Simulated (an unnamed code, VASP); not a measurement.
# Al16GaB15O47 (V_O-Ga_B): VASP beside the unnamed code, part 2 of 2

One calculation is typed for both programs; each brings its own data sets. How far apart do they land? The cell is taken from a series of runs on this material, whose earlier steps may have relaxed, scaled, displaced or heated it; both programs get it as it stands.

VASP 6.6.1 and the unnamed code.

So far: Starting point; the unnamed code: single point, HSE06.

### 3. VASP: single point, HSE06

Level of this step: HSE06, spin-polarised from a ferromagnetic start; plane waves and PAW (Al, B, O, Ga_d) (VASP).

The same cell, functional and mesh now go to VASP, with its own data sets.

Lines of VASP's logs that name or quote its potential files are left out.

The run reads the wave functions of an earlier VASP run, which isn't shown here.

Input file INCAR:

```
SYSTEM = Al16GaB15O47
PREC = Accurate
ENCUT = 520
EDIFF = 1E-06
NELM = 100
ISMEAR = 0
SIGMA = 0.01
LREAL = Auto
ALGO = Normal
LHFCALC = .TRUE.
AEXX = 0.25
GGA = PE
HFSCREEN = 0.208
LASPH = .TRUE.
NELECT = 387
NBANDS = 248
ISPIN = 2
MAGMOM = 0 -0 0 0 -0 -0 -0 0 0 0 0 0 -0 -0 0.01 0 0 -0 0 0 -0 0 0 -0 -0 -0 -0 0 0 0 -0 0 0 0 0 0 0 0 0.01 0 0 0 0 0 0.05 0 0.01 0 0.01 0 0 0 -0 0 0 0.01 0.01 -0 0 0.01 0 0 0.01 0 0 0 0 0 -0 0.04 0.02 0 0 0 0 0 -0 0.04 0.06
PRECFOCK = Fast
LORBIT = 11
LWAVE = .FALSE.
LCHARG = .FALSE.
ISIF = 2
NUPDOWN = 1
```

Input file POSCAR:

```
Al16GaB15O47
1.0
    4.4753042491      2.5838181129      9.1582650571
   -4.4753042491      2.5838181129      9.1582650571
    0.0000000000     -5.1676362259      9.1582650571
Al B O Ga
16 15 47 1
Direct
    0.0030200000      0.9975600000      0.9966800000
    0.2480900000      0.2496400000      0.2546000000
    0.9991800000      0.0006700000      0.4998000000
    0.2500000000      0.2496700000      0.7481300000
    0.0106000000      0.5002800000      0.9846600000
    0.2493900000      0.7573300000      0.2447400000
    0.0019800000      0.4965500000      0.5012700000
    0.2474200000      0.7540700000      0.7533600000
    0.4917900000      0.0076400000      0.9978800000
    0.7637700000      0.2244600000      0.2450700000
    0.5000600000      0.9982200000      0.5022600000
    0.7503800000      0.2482500000      0.7533600000
    0.5017600000      0.5015200000      0.0004200000
    0.7495200000      0.7551600000      0.2513700000
    0.4829200000      0.4993500000      0.5313200000
    0.7532600000      0.7478500000      0.7505500000
    0.1205900000      0.1294500000      0.1243000000
    0.3798500000      0.3749000000      0.3746100000
    0.1248000000      0.1255000000      0.6250400000
    0.3719600000      0.3746200000      0.8854900000
    0.1252100000      0.6238700000      0.1261200000
    0.3714500000      0.8778600000      0.3742500000
    0.1286700000      0.6270200000      0.6181800000
    0.3771900000      0.8745300000      0.8751700000
    0.6231100000      0.1260900000      0.1257800000
    0.8677900000      0.3731400000      0.3784100000
    0.6253200000      0.1282700000      0.6206500000
    0.8769000000      0.3748200000      0.8742000000
    0.8787500000      0.8655300000      0.3766100000
    0.6257300000      0.6241900000      0.6260400000
    0.8735400000      0.8730300000      0.8759500000
    0.1229100000      0.4705000000      0.2800200000
    0.4704900000      0.2805100000      0.1264800000
    0.2164300000      0.3750500000      0.0351800000
    0.3726000000      0.0323100000      0.2233000000
    0.0235200000      0.2241900000      0.3771600000
    0.2788700000      0.1251200000      0.4724300000
    0.1350000000      0.4708900000      0.7692800000
    0.4721900000      0.2838400000      0.6207800000
    0.2252100000      0.3731400000      0.5267000000
    0.3772900000      0.0284600000      0.7204800000
    0.0294200000      0.2200600000      0.8746400000
    0.2722500000      0.1346000000      0.9687600000
    0.1171900000      0.9776800000      0.2788800000
    0.4463900000      0.8069900000      0.1234300000
    0.2207900000      0.8754200000      0.0264900000
    0.3852100000      0.5289900000      0.2218500000
    0.0336900000      0.7151400000      0.3749800000
    0.2854800000      0.6264800000      0.4668600000
    0.1247400000      0.9717800000      0.7787600000
    0.4717900000      0.7781800000      0.6250100000
    0.2208100000      0.8752900000      0.5296000000
    0.3698700000      0.5310900000      0.7333500000
    0.0302200000      0.7222900000      0.8753800000
    0.2794400000      0.6251800000      0.9739300000
    0.9649200000      0.2821700000      0.1240400000
    0.7235600000      0.3727400000      0.0309300000
    0.8797600000      0.0174800000      0.2194500000
    0.5339600000      0.2199600000      0.3739100000
    0.7769000000      0.1317000000      0.4638800000
    0.6260800000      0.4706300000      0.7797300000
    0.9706300000      0.2780800000      0.6253800000
    0.7148400000      0.3755900000      0.5326000000
    0.8721800000      0.0283300000      0.7232200000
    0.5256400000      0.2229100000      0.8784200000
    0.7777600000      0.1232600000      0.9726900000
    0.6230900000      0.9719500000      0.2800300000
    0.9704200000      0.7767200000      0.1250500000
    0.7183900000      0.8703000000      0.0315900000
    0.8574000000      0.5283300000      0.2215400000
    0.5272500000      0.7192300000      0.3740200000
    0.7786200000      0.6237500000      0.4704300000
    0.6254200000      0.9758100000      0.7740100000
    0.9761000000      0.7806500000      0.6171100000
    0.7243600000      0.8718800000      0.5279900000
    0.8767400000      0.5265400000      0.7195300000
    0.5309800000      0.7209200000      0.8755200000
    0.8068400000      0.6214600000      0.9474100000
    0.6392500000      0.6139300000      0.1663800000
```

Input file KPOINTS:

```
Automatic mesh
0
Gamma
1 1 1
0 0 0
```

Potentials, in the order of the species: Al, B, O and Ga_d (PBE family, release 64).

The run is started by

```console
$ export OMP_NUM_THREADS=4
$ mpirun -np 1 vasp_gam
```

Numbers of over 12 decimals in the logs are rounded to 6 here.

What it wrote:

```text
[banner, memory and clock lines left out]
running    1 mpi-ranks, on    1 nodes
[...]
Offloading initialized ...    1 GPUs detected
[...]
LDA part: xc-table for (Slater+PW92), standard interpolation
 found WAVECAR, reading the header
 POSCAR, INCAR and KPOINTS ok, starting setup
[...]
reading WAVECAR
 the WAVECAR file was read successfully
 initial charge from wavefunction
 entering main loop
       N       E                     dE             d eps       ncg     rms          rms(c)
DAV:   1    -0.736446512730E+03   -0.73645E+03   -0.13017E+01  1248   0.104E+01    0.217E+01
DAV:   2    -0.736580139823E+03   -0.13363E+00   -0.91014E-01  1392   0.247E+00    0.201E+01
DAV:   3    -0.736546326056E+03    0.33814E-01   -0.85669E-02  1384   0.677E-01    0.139E+01
DAV:   4    -0.736538319469E+03    0.80066E-02   -0.13638E-02  1272   0.267E-01    0.855E+00
[...]
DAV:  10    -0.736534175672E+03    0.77920E-05   -0.50741E-06  1072   0.693E-03    0.344E-01
DAV:  11    -0.736534173821E+03    0.18515E-05   -0.17428E-06   760   0.449E-03    0.201E-01
DAV:  12    -0.736534173661E+03    0.15977E-06   -0.93312E-07   640   0.333E-03
   1 F= -.73653417E+03 E0= -.73653417E+03  d E =-.425301E-40  mag=     1.0000
```

From OUTCAR (step 3):

```text
  Total       -5.5616591     -9.8419266    -10.6429243      3.4577678     -2.9500599     -5.5031886
  in kB      -14.0238088    -24.8165693    -26.8362972      8.7188147     -7.4386213    -13.8763746
  external PRESSURE =     -21.8922251 kB  Pullay stress =       0.0000000 kB

 POSITION                                       TOTAL-FORCE (eV/Angst)
 -----------------------------------------------------------------------------------
     -4.45087     -2.56516     18.29144        -0.005593     -0.002714      0.005909
     -0.00694     -0.02964      6.89004        -0.005058      0.004006     -0.000127
      4.46864      0.00065     13.73419        -0.001046     -0.000625      0.006629
      0.00148     -2.57501     11.42768         0.003595     -0.000317     -0.007380
     -2.19147     -3.76834     13.69655         0.028162     -0.011866      0.016214
[...]
-2.92900      0.09534     14.88859        -0.039352     -0.075703      0.003115
     -0.72151     -1.46177     14.96744        -0.045610      0.055399      0.009874
     -3.09722     -2.57930     14.90865         0.077358      0.004668      0.001458
     -1.54729     -2.69554     17.20426         0.043177      0.069467      0.001407
      3.05551      2.58126     12.55717        -0.088547      0.008676      0.006147
      1.57003      2.67280     10.32347        -0.035684     -0.072028     -0.008078
      3.85897      1.18427     10.22694        -0.016105      0.061284     -0.016013
      1.40525      0.01576     10.32897         0.078420     -0.000160     -0.008301
[...]
-----------------------------------------------------------------------------------
    total drift:                                0.004623     -0.002913      0.005956

  FREE ENERGIE OF THE ION-ELECTRON SYSTEM (eV)
  ---------------------------------------------------
  free  energy   TOTEN  =      -736.5341736610 eV

  energy  without entropy=     -736.5341736610  energy(sigma->0) =     -736.53417366

 magnetization (x)
# of ion       s       p       d       tot
------------------------------------------
    1        0.000   0.000   0.000   0.000
    2       -0.000  -0.000   0.000  -0.000
    3        0.001  -0.000   0.000   0.001
    4        0.001   0.000   0.000   0.001
    5       -0.000  -0.000   0.000  -0.001
    6       -0.000  -0.000   0.000  -0.001
    7       -0.000  -0.000   0.000  -0.000
    8        0.000   0.000   0.000   0.000
    9        0.001   0.001   0.000   0.002
   10        0.003   0.006   0.000   0.009
   11        0.000   0.000   0.000   0.000
   12        0.000   0.000   0.000   0.001
   13       -0.000  -0.000   0.000  -0.000
[...]
--------------------------------------------------
tot          0.181   0.401   0.012   0.593

[... 3 further parts left out ...]
[key lines of the parts left out:]
E-fermi :   3.8899
```

The k-mesh is coarse for exact exchange; levels may shift by about 0.1 eV on a finer one.

### 4. Differences

Known differences besides the potentials themselves: exact exchange at q = 0 is treated differently, which shows on coarse meshes; VASP keeps PBE cores, the unnamed code makes them for the functional; fixed occupations in the unnamed code, narrow Gaussian smearing in VASP; the cutoff is 420 eV in the unnamed code and 520 eV in VASP (PREC = Accurate, projectors in real space); VASP takes a coarser grid for exact exchange (PRECFOCK = Fast); site moments are counted in spheres of each program's own size. Total energies have different zeros and are not compared.

Compared:

| quantity | unnamed code | VASP | difference |
| --- | --- | --- | --- |
| total moment, fixed by the input (μB) | 1.00 | 1.00 | 0.00 |
| moment on Ga79 (μB) | 0.06 | 0.30 | -0.24 |

Forces on 8 of the 79 atoms, those with the largest forces and the largest differences (eV/Å; atoms numbered as in POSCAR):

| atom | unnamed code x, y, z | VASP x, y, z |
| --- | --- | --- |
| O35 | 0.015, -0.004, -0.002 | -0.032, 0.070, 0.000 |
| O37 | 0.004, 0.002, -0.001 | 0.046, 0.076, -0.003 |
| O56 | -0.002, 0.010, 0.003 | -0.089, 0.009, 0.006 |
| O64 | 0.004, 0.003, -0.003 | -0.040, 0.078, -0.002 |
| O65 | 0.005, 0.005, 0.001 | 0.093, 0.004, -0.007 |
| O69 | -0.007, -0.009, -0.005 | -0.047, -0.077, -0.001 |
| O72 | 0.004, 0.004, 0.002 | 0.045, 0.077, 0.001 |
| O75 | -0.004, -0.001, 0.000 | -0.048, -0.077, 0.005 |

The forces differ by 36 meV/Å r.m.s., where the r.m.s. force is 0.006 eV/Å in the unnamed code and 0.036 eV/Å in VASP: the atoms lie near their places of rest in the unnamed code, so a percentage would say little (all taken over all components). VASP's last cycles still show a density residual of 2e-02, so its state may not be settled. The cell carries a charge of +1 e against a uniform background, so its pressure also hangs on how the neutralising background is counted, and in a defect's cell a gap may be the spacing between its levels. The two runs ended with unlike total or site moments, perhaps in different magnetic states; the other differences may follow from that, so they don't measure the programs' precision.

### 5. What came out

| Property | Result |
| --- | --- |
| difference in moment on Ga79 (single point, HSE06) | -0.24 μB |
| r.m.s. force difference (single point, HSE06) | 36 meV/Å |

The r.m.s. force difference is 36 meV/Å (single point, HSE06), beyond the 12 meV/Å picked in this series as the mark of a large difference. The runs of the single point, HSE06 pair ended with unlike moments, so it says little about numerical agreement. By the marks of this series, far apart in the single point, HSE06 pair: the r.m.s. force difference, 36 meV/Å. What causes the difference of the single point, HSE06 pair stays open here. How closely two codes agree says nothing of how well the functional describes the real material.

[Lines on the potential files, build, host, timing and source positions are cut from VASP's logs without a mark.]

[Logs are printed without paths, hosts, clocks, repeated set-up lines and the standing remarks that a program may print on its own settings, such as how far it seeks lower states.]

[Hosts, paths, dates, database ids (printed as entryN), source tags and the programs' standing remarks are cut or masked in the printed files.]

[VASP runs that did not converge can be left out without a line of their own.]
